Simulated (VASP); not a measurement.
# ZnCdSO with optB86b-vdW: from relaxation to properties, part 2 of 2

Wanted: the relaxed cell of ZnCdSO and its properties. The cell is invented: it takes the structure of a Materials Project entry for ZnCdSeS (space group 156 there), with some of its atoms replaced by other elements, volume scaled by an estimate. It may not be a known or stable phase.

VASP 6.6.1; optB86b-vdW; plane waves and PAW (Cd, Zn, S, O); invented cell.

So far, gap on the k-mesh (eV): step 2 (rough relaxation of the start cell) 0.180; step 3 (relaxing cell and atoms (optB86b-vdW)) 0.168; step 6 (total and projected DOS (optB86b-vdW)) 0.170; step 7 (core-level energies (optB86b-vdW)) 0.168; step 8 (volume scan with optB86b-vdW) 0.205.

## 9. Volume scan with optB86b-vdW (run 2)

File INCAR:

```
SYSTEM = ZnCdSO
PREC = Accurate
ENCUT = 520
EDIFF = 1E-06
NELM = 100
ISMEAR = 0
SIGMA = 0.05
LREAL = .FALSE.
ALGO = Normal
GGA = MK
AGGAC = 0
LUSE_VDW = .TRUE.
PARAM1 = 0.1234
PARAM2 = 1
LASPH = .TRUE.
NBANDS = 24
LORBIT = 11
LWAVE = .FALSE.
LCHARG = .FALSE.
KPAR = 2
ISIF = 2
```

File POSCAR:

```
ZnCdSO
1.0
    3.6904819311      0.0000000000      0.0000000000
   -1.8452409656      3.1960513560      0.0000000000
    0.0000000000      0.0000000000      5.9043838591
Cd Zn S O
1 1 1 1
Direct
    0.0000000000      0.0000000000      0.4671176302
    0.3333333300      0.6666666700      0.0310555671
    0.0000000000      0.0000000000      0.8936077745
    0.3333333300      0.6666666700      0.3602190282
```

File KPOINTS:

```
Automatic mesh
0
Gamma
7 7 4
0 0 0
```

The projector-augmented-wave data sets are Cd, Zn, S and O (PBE family, release 64).

Run with:

```console
mpirun -np 2 vasp_std
```

The job ended after 73 s (2 MPI ranks of Intel Xeon Platinum 8259CL at 2.50GHz (Skylake/Cascade Lake), shared host; peak memory 0.88 GiB; 2.4 min of CPU time).

This step gave:

| Property | Result |
| --- | --- |
| free energy (TOTEN) | -5.453 eV |
| Fermi energy | 1.864 eV |
| pressure | 3.824 GPa |
| gap on the k-mesh | 0.1938 eV |
| least direct gap on the k-mesh | 0.1938 eV |

Force by atom:

| atom | x (eV/Å) | y (eV/Å) | z (eV/Å) | size |
| --- | --- | --- | --- | --- |
| Cd1 | 0.000 | 0.000 | 0.055 | 0.055 |
| Zn2 | 0.000 | 0.000 | -0.097 | 0.097 |
| S3 | 0.000 | 0.000 | -0.076 | 0.076 |
| O4 | 0.000 | 0.000 | 0.118 | 0.118 |

The pressure falls from 6.11 to 3.82 GPa.

The run ends at a pressure of 3.82 GPa, with forces up to 0.12 eV/Å.

## 10. Volume scan with optB86b-vdW (run 3)

INCAR is that of step 9.

File POSCAR:

```
ZnCdSO
1.0
    3.7159343349      0.0000000000      0.0000000000
   -1.8579671675      3.2180937861      0.0000000000
    0.0000000000      0.0000000000      5.9451050345
Cd Zn S O
1 1 1 1
Direct
    0.0000000000      0.0000000000      0.4671176302
    0.3333333300      0.6666666700      0.0310555671
    0.0000000000      0.0000000000      0.8936077745
    0.3333333300      0.6666666700      0.3602190282
```

KPOINTS is that of step 9.

Run with:

```console
mpirun -np 2 vasp_std
```

Run time: 73 s. Hardware: 2 MPI ranks; peak memory 0.88 GiB; 2.4 min of CPU time.

The pressure falls from 3.82 to 1.79 GPa.

The run ends at a pressure of 1.79 GPa, with forces up to 0.061 eV/Å.

## 11. Volume scan with optB86b-vdW (run 4)

INCAR is that of step 10.

File POSCAR:

```
ZnCdSO
1.0
    3.7410427610      0.0000000000      0.0000000000
   -1.8705213805      3.2398383226      0.0000000000
    0.0000000000      0.0000000000      5.9852758817
Cd Zn S O
1 1 1 1
Direct
    0.0000000000      0.0000000000      0.4671176302
    0.3333333300      0.6666666700      0.0310555671
    0.0000000000      0.0000000000      0.8936077745
    0.3333333300      0.6666666700      0.3602190282
```

KPOINTS is that of step 10.

Run with:

```console
mpirun -np 2 vasp_std
```

It took 80 s on 2 MPI ranks; peak memory 0.88 GiB.

The pressure falls from 1.79 to 0.01 GPa.

The run ends at a pressure of 0.01 GPa, with forces up to 0.0073 eV/Å.

## 12. Volume scan with optB86b-vdW (run 5)

INCAR is that of step 11.

File POSCAR:

```
ZnCdSO
1.0
    3.7658186007      0.0000000000      0.0000000000
   -1.8829093003      3.2612948308      0.0000000000
    0.0000000000      0.0000000000      6.0249146255
Cd Zn S O
1 1 1 1
Direct
    0.0000000000      0.0000000000      0.4671176302
    0.3333333300      0.6666666700      0.0310555671
    0.0000000000      0.0000000000      0.8936077745
    0.3333333300      0.6666666700      0.3602190282
```

KPOINTS is that of step 11.

Run with:

```console
mpirun -np 2 vasp_std
```

The job ended after 79 s (2 MPI ranks; peak memory 0.88 GiB).

The pressure falls from 0.01 to -1.62 GPa.

The run ends at a pressure of -1.62 GPa, with forces up to 0.043 eV/Å.

## 13. Volume scan with optB86b-vdW (run 6)

INCAR is that of step 12.

File POSCAR:

```
ZnCdSO
1.0
    3.7902726534      0.0000000000      0.0000000000
   -1.8951363267      3.2824726634      0.0000000000
    0.0000000000      0.0000000000      6.0640385440
Cd Zn S O
1 1 1 1
Direct
    0.0000000000      0.0000000000      0.4671176302
    0.3333333300      0.6666666700      0.0310555671
    0.0000000000      0.0000000000      0.8936077745
    0.3333333300      0.6666666700      0.3602190282
```

KPOINTS is that of step 12.

Run with:

```console
mpirun -np 2 vasp_std
```

Wall time 81 s (2 MPI ranks); peak memory 0.88 GiB; 2.7 min of CPU time.

The pressure falls from -1.62 to -3.08 GPa.

The run ends at a pressure of -3.08 GPa, with forces up to 0.089 eV/Å.

## 14. Volume scan with optB86b-vdW (run 7)

A prediction first. A parabola through the 6 pressures of evenly scaled cells so far, P = -0.01 -86.0 t +205 t² GPa with t = ln(V/V₁) and V₁ the volume at scale 1, gives -4.33 GPa at t = +0.0583.

INCAR is that of step 13.

File POSCAR:

```
ZnCdSO
1.0
    3.8144151683      0.0000000000      0.0000000000
   -1.9072075842      3.3033806963      0.0000000000
    0.0000000000      0.0000000000      6.1026640347
Cd Zn S O
1 1 1 1
Direct
    0.0000000000      0.0000000000      0.4671176302
    0.3333333300      0.6666666700      0.0310555671
    0.0000000000      0.0000000000      0.8936077745
    0.3333333300      0.6666666700      0.3602190282
```

KPOINTS is that of step 13.

Run with:

```console
mpirun -np 2 vasp_std
```

Elapsed: 98 s, on 2 MPI ranks; peak memory 0.88 GiB; 3.3 min of CPU time.

The pressure falls from -3.08 to -4.39 GPa. The parabola predicted -4.33 GPa, +0.06 GPa off.

## 15. Side by side

Times are for 2 MPI ranks of Intel Xeon Platinum 8259CL at 2.50GHz (Skylake/Cascade Lake), shared host. The runs compared:

| no. | volume scale | energy above the lowest point (meV/atom) | pressure (GPa) | time | memory (GiB) |
| --- | --- | --- | --- | --- | --- |
| 1 | 0.94 | 20.24 | 6.108 | 74 s | 0.88 |
| 2 | 0.96 | 8.79 | 3.824 | 73 s | 0.88 |
| 3 | 0.98 | 2.2 | 1.789 | 73 s | 0.88 |
| 4 | 1 | 0 | 0.01029 | 80 s | 0.88 |
| 5 | 1.02 | 1.7 | -1.623 | 79 s | 0.88 |
| 6 | 1.04 | 6.89 | -3.083 | 81 s | 0.88 |
| 7 | 1.06 | 15.22 | -4.386 | 98 s | 0.88 |

## 16. Fit for optB86b-vdW

This step: Birch-Murnaghan fit, optB86b-vdW; plane waves and PAW; invented cell (VASP 6.6.1).

This step runs nothing: it gathers the runs above.

Numbers from this step:

| Item | Value |
| --- | --- |
| pressure derivative of the bulk modulus | 4.563 |
| r.m.s. error of the fit | 3.62e-6 eV/atom |
| minimum inside the sampled range | yes |
| bulk modulus | 85.83 GPa |
| equilibrium volume of the fit | 18.15 Å³/atom |

Energy above the fitted minimum against volume:

| volume (Å³/atom) | energy above the fitted minimum (eV/atom) |
| --- | --- |
| 17.048 | 0.0202 |
| 17.410 | 0.00879 |
| 17.773 | 0.00221 |
| 18.136 | 4.6e-6 |
| 18.499 | 0.00171 |
| 18.861 | 0.00690 |
| 19.224 | 0.0152 |

The fitted volume lies +0.09 % from the relaxed one. The atoms bear forces along the scan, since they were held; freeing them would lower the modulus.

## 17. Bands along the symmetry lines (optB86b-vdW), changed input

This step: optB86b-vdW; plane waves and PAW (Cd, Zn, S, O); invented cell (VASP 6.6.1).

The mesh alone shows little of the dispersion and can miss band extrema, so KPOINTS_OPT adds a path through the symmetry points after the self-consistent cycle. Some settings are moved from the usual, to see what they do.

INCAR: that of step 14 with these lines changed.

```diff
@@ -14,4 +14,4 @@
 PARAM2 = 1
-LASPH = .TRUE.
-NBANDS = 24
+LASPH = .FALSE.
+NBANDS = 42
 LORBIT = 11
@@ -20,2 +20 @@
 KPAR = 2
-ISIF = 2
```

File POSCAR:

```
ZnCdSO
1.0
    3.7410427610      0.0000000000      0.0000000000
   -1.8705213805      3.2398383226      0.0000000000
    0.0000000000      0.0000000000      5.9852758817
Cd Zn S O
1 1 1 1
Direct
    0.0000000000      0.0000000000      0.4671176302
    0.3333333300      0.6666666700      0.0310555671
    0.0000000000      0.0000000000      0.8936077745
    0.3333333300      0.6666666700      0.3602190282
```

KPOINTS is that of step 14.

File KPOINTS_OPT:

```
Line mode
16
Line-mode
Reciprocal
  0.00000000   0.00000000   0.00000000 GAMMA
  0.50000000   0.00000000   0.00000000 M

  0.50000000   0.00000000   0.00000000 M
  0.33333333   0.33333333   0.00000000 K

  0.33333333   0.33333333   0.00000000 K
  0.00000000   0.00000000   0.00000000 GAMMA

  0.00000000   0.00000000   0.00000000 GAMMA
  0.00000000   0.00000000   0.50000000 A

  0.00000000   0.00000000   0.50000000 A
  0.50000000   0.00000000   0.50000000 L

  0.50000000   0.00000000   0.50000000 L
  0.33333333   0.33333333   0.50000000 H

  0.33333333   0.33333333   0.50000000 H
  0.00000000   0.00000000   0.50000000 A

  0.50000000   0.00000000   0.50000000 L
  0.50000000   0.00000000   0.00000000 M

  0.33333333   0.33333333   0.00000000 K
  0.33333333   0.33333333   0.50000000 H
```

Run with:

```console
mpirun -np 2 vasp_std
```

Wall time 2.8 min (2 MPI ranks); peak memory 0.91 GiB.

Empty bands beyond the smearing tail don't enter the ground state, so NBANDS mostly costs time.

This step gave:

```
SCF cycles                        : 14
bands                             : 42
free energy (TOTEN)               : -5.487 eV
Fermi energy                      : 1.486 eV
pressure                          : -0.01100 GPa
least gap on mesh and path        : 0.1672 eV
least direct gap on mesh and path : 0.1672 eV
```

Electronic bands along the path, in eV, zero at the valence-band top; v1 is the highest filled band, c1 the lowest empty one:

| point | v4 | v3 | v2 | v1 | c1 | c2 | c3 | c4 |
| --- | --- | --- | --- | --- | --- | --- | --- | --- |
| Γ | -1.23 | -0.50 | 0.00 | 0.00 | 0.17 | 3.79 | 7.32 | 7.32 |
| 0.53 of the way | -2.23 | -1.84 | -0.91 | -0.54 | 2.22 | 4.90 | 6.32 | 7.42 |
| M | -2.95 | -2.34 | -1.62 | -0.91 | 3.89 | 4.42 | 5.34 | 6.02 |
| 0.47 of the way | -3.04 | -2.58 | -1.74 | -1.39 | 4.27 | 5.21 | 5.66 | 6.20 |
| K | -3.38 | -2.19 | -2.14 | -1.88 | 4.73 | 5.30 | 6.33 | 6.89 |
| 0.53 of the way | -2.48 | -1.85 | -0.93 | -0.73 | 2.29 | 5.66 | 6.49 | 6.67 |
| Γ | -1.23 | -0.50 | 0.00 | 0.00 | 0.17 | 3.79 | 7.32 | 7.32 |
| 0.53 of the way | -1.17 | -1.17 | -0.06 | -0.06 | 1.48 | 3.78 | 6.53 | 7.32 |
| A | -1.12 | -1.12 | -0.11 | -0.11 | 2.48 | 3.67 | 5.47 | 7.33 |
| 0.47 of the way | -1.72 | -1.51 | -1.34 | -0.67 | 3.23 | 4.65 | 5.74 | 6.48 |
| L | -2.00 | -1.90 | -1.24 | -1.19 | 3.44 | 4.19 | 5.70 | 6.48 |
| 0.53 of the way | -2.62 | -2.10 | -1.73 | -1.04 | 4.00 | 5.18 | 5.98 | 6.65 |
| H | -3.12 | -2.53 | -1.74 | -0.96 | 4.75 | 5.29 | 5.60 | 6.71 |
| 0.53 of the way | -1.88 | -1.62 | -1.31 | -1.06 | 3.45 | 5.11 | 5.88 | 6.50 |
| A | -1.12 | -1.12 | -0.11 | -0.11 | 2.48 | 3.67 | 5.47 | 7.33 |
| jump to L | -2.00 | -1.90 | -1.24 | -1.19 | 3.44 | 4.19 | 5.70 | 6.48 |
| 0.47 of the way | -2.36 | -2.18 | -1.31 | -1.07 | 3.57 | 4.31 | 5.25 | 6.97 |
| M | -2.95 | -2.34 | -1.62 | -0.91 | 3.89 | 4.42 | 5.34 | 6.02 |
| jump to K | -3.38 | -2.19 | -2.14 | -1.88 | 4.73 | 5.30 | 6.33 | 6.89 |
| 0.53 of the way | -3.47 | -2.17 | -1.94 | -1.42 | 5.01 | 5.29 | 5.30 | 7.34 |
| H | -3.12 | -2.53 | -1.74 | -0.96 | 4.75 | 5.29 | 5.60 | 6.71 |

Of the projections kept (Cd, Zn, S, O), the largest for each band there; the rest of the weight can lie on other orbitals:

| point | v4 | v3 | v2 | v1 | c1 | c2 | c3 | c4 |
| --- | --- | --- | --- | --- | --- | --- | --- | --- |
| Γ | O 0.69 | O 0.47 | S 0.62 | S 0.62 | Cd 0.57 | Zn 0.58 | Zn 0.90 | Zn 0.90 |
| M | S 0.35 | O 0.57 | O 0.37 | S 0.45 | Cd 0.46 | Zn 0.59 | Zn 0.32 | O 0.41 |
| K | O 0.53 | O 0.61 | S 0.66 | O 0.45 | Cd 0.51 | Cd 0.47 | Zn 0.52 | O 0.45 |
| Γ | O 0.69 | O 0.47 | S 0.62 | S 0.62 | Cd 0.57 | Zn 0.58 | Zn 0.90 | Zn 0.90 |
| A | O 0.76 | O 0.76 | S 0.71 | S 0.71 | Cd 0.46 | Zn 0.45 | Cd 0.42 | Zn 0.91 |
| L | O 0.71 | O 0.61 | S 0.61 | S 0.49 | Cd 0.38 | Zn 0.53 | Cd 0.45 | Cd 0.49 |

Against the sound run “Band structure (optB86b-vdW)”, the energy at zero smearing moves by +0.4 meV an atom, the pressure by +0.00 GPa and the gap by -0.00 eV.

## 18. What came out

```yaml
relaxed_volume: 18.14 Å³/atom
relaxed_conventional_cell_a_b_c: 3.741, 3.741, 5.985 Å; angles 90.0, 90.0, 120.0°
space_group_after_relaxing_within_0p02_a: P3m1 (No. 156)
band_gap: 0.168 eV, direct
gap_among_the_points_of_the_dos_mesh_alone_an_upper_bound: 0.170 eV
shallowest_level_of_the_frozen_cores: Cd1 4p, 61.9 eV deep
bulk_modulus_from_the_fit: 85.8 GPa
volume_from_the_fit: 18.2 Å³/atom
```

With optB86b-vdW, ZnCdSO relaxes to 18.14 Å³/atom in space group P3m1 (held by the symmetry of the run), has a direct gap of 0.168 eV and has a bulk modulus of 85.8 GPa at fixed shape and positions, an upper bound. Band structure (optB86b-vdW): On this path the gap is direct, 0.17 eV, with the valence top at Γ and the conduction bottom at Γ. Bands along the symmetry lines (optB86b-vdW), changed input: On this path the gap is direct, 0.17 eV, with the valence top at Γ and the conduction bottom at Γ. Semilocal functionals usually underestimate gaps. Spin-orbit coupling is left out; it would split some degenerate bands. No search among competing phases was made. All values are for a static lattice at zero temperature.

[Lines on the potential files, build, host, timing and source positions are cut from VASP's logs without a mark.]

[Logs are printed without paths, hosts, clocks, repeated set-up lines and the standing remarks that a program may print on its own settings, such as how far it seeks lower states.]

[Hosts, paths, dates, database ids (printed as entryN), source tags and the programs' standing remarks are cut or masked in the printed files.]

[A measured line is paired with the nearest computed mode of its activity, which favours agreement.]

[In band tables of VASP the shares of atoms and orbitals are scaled to a sum of 1 inside the atoms' spheres.]
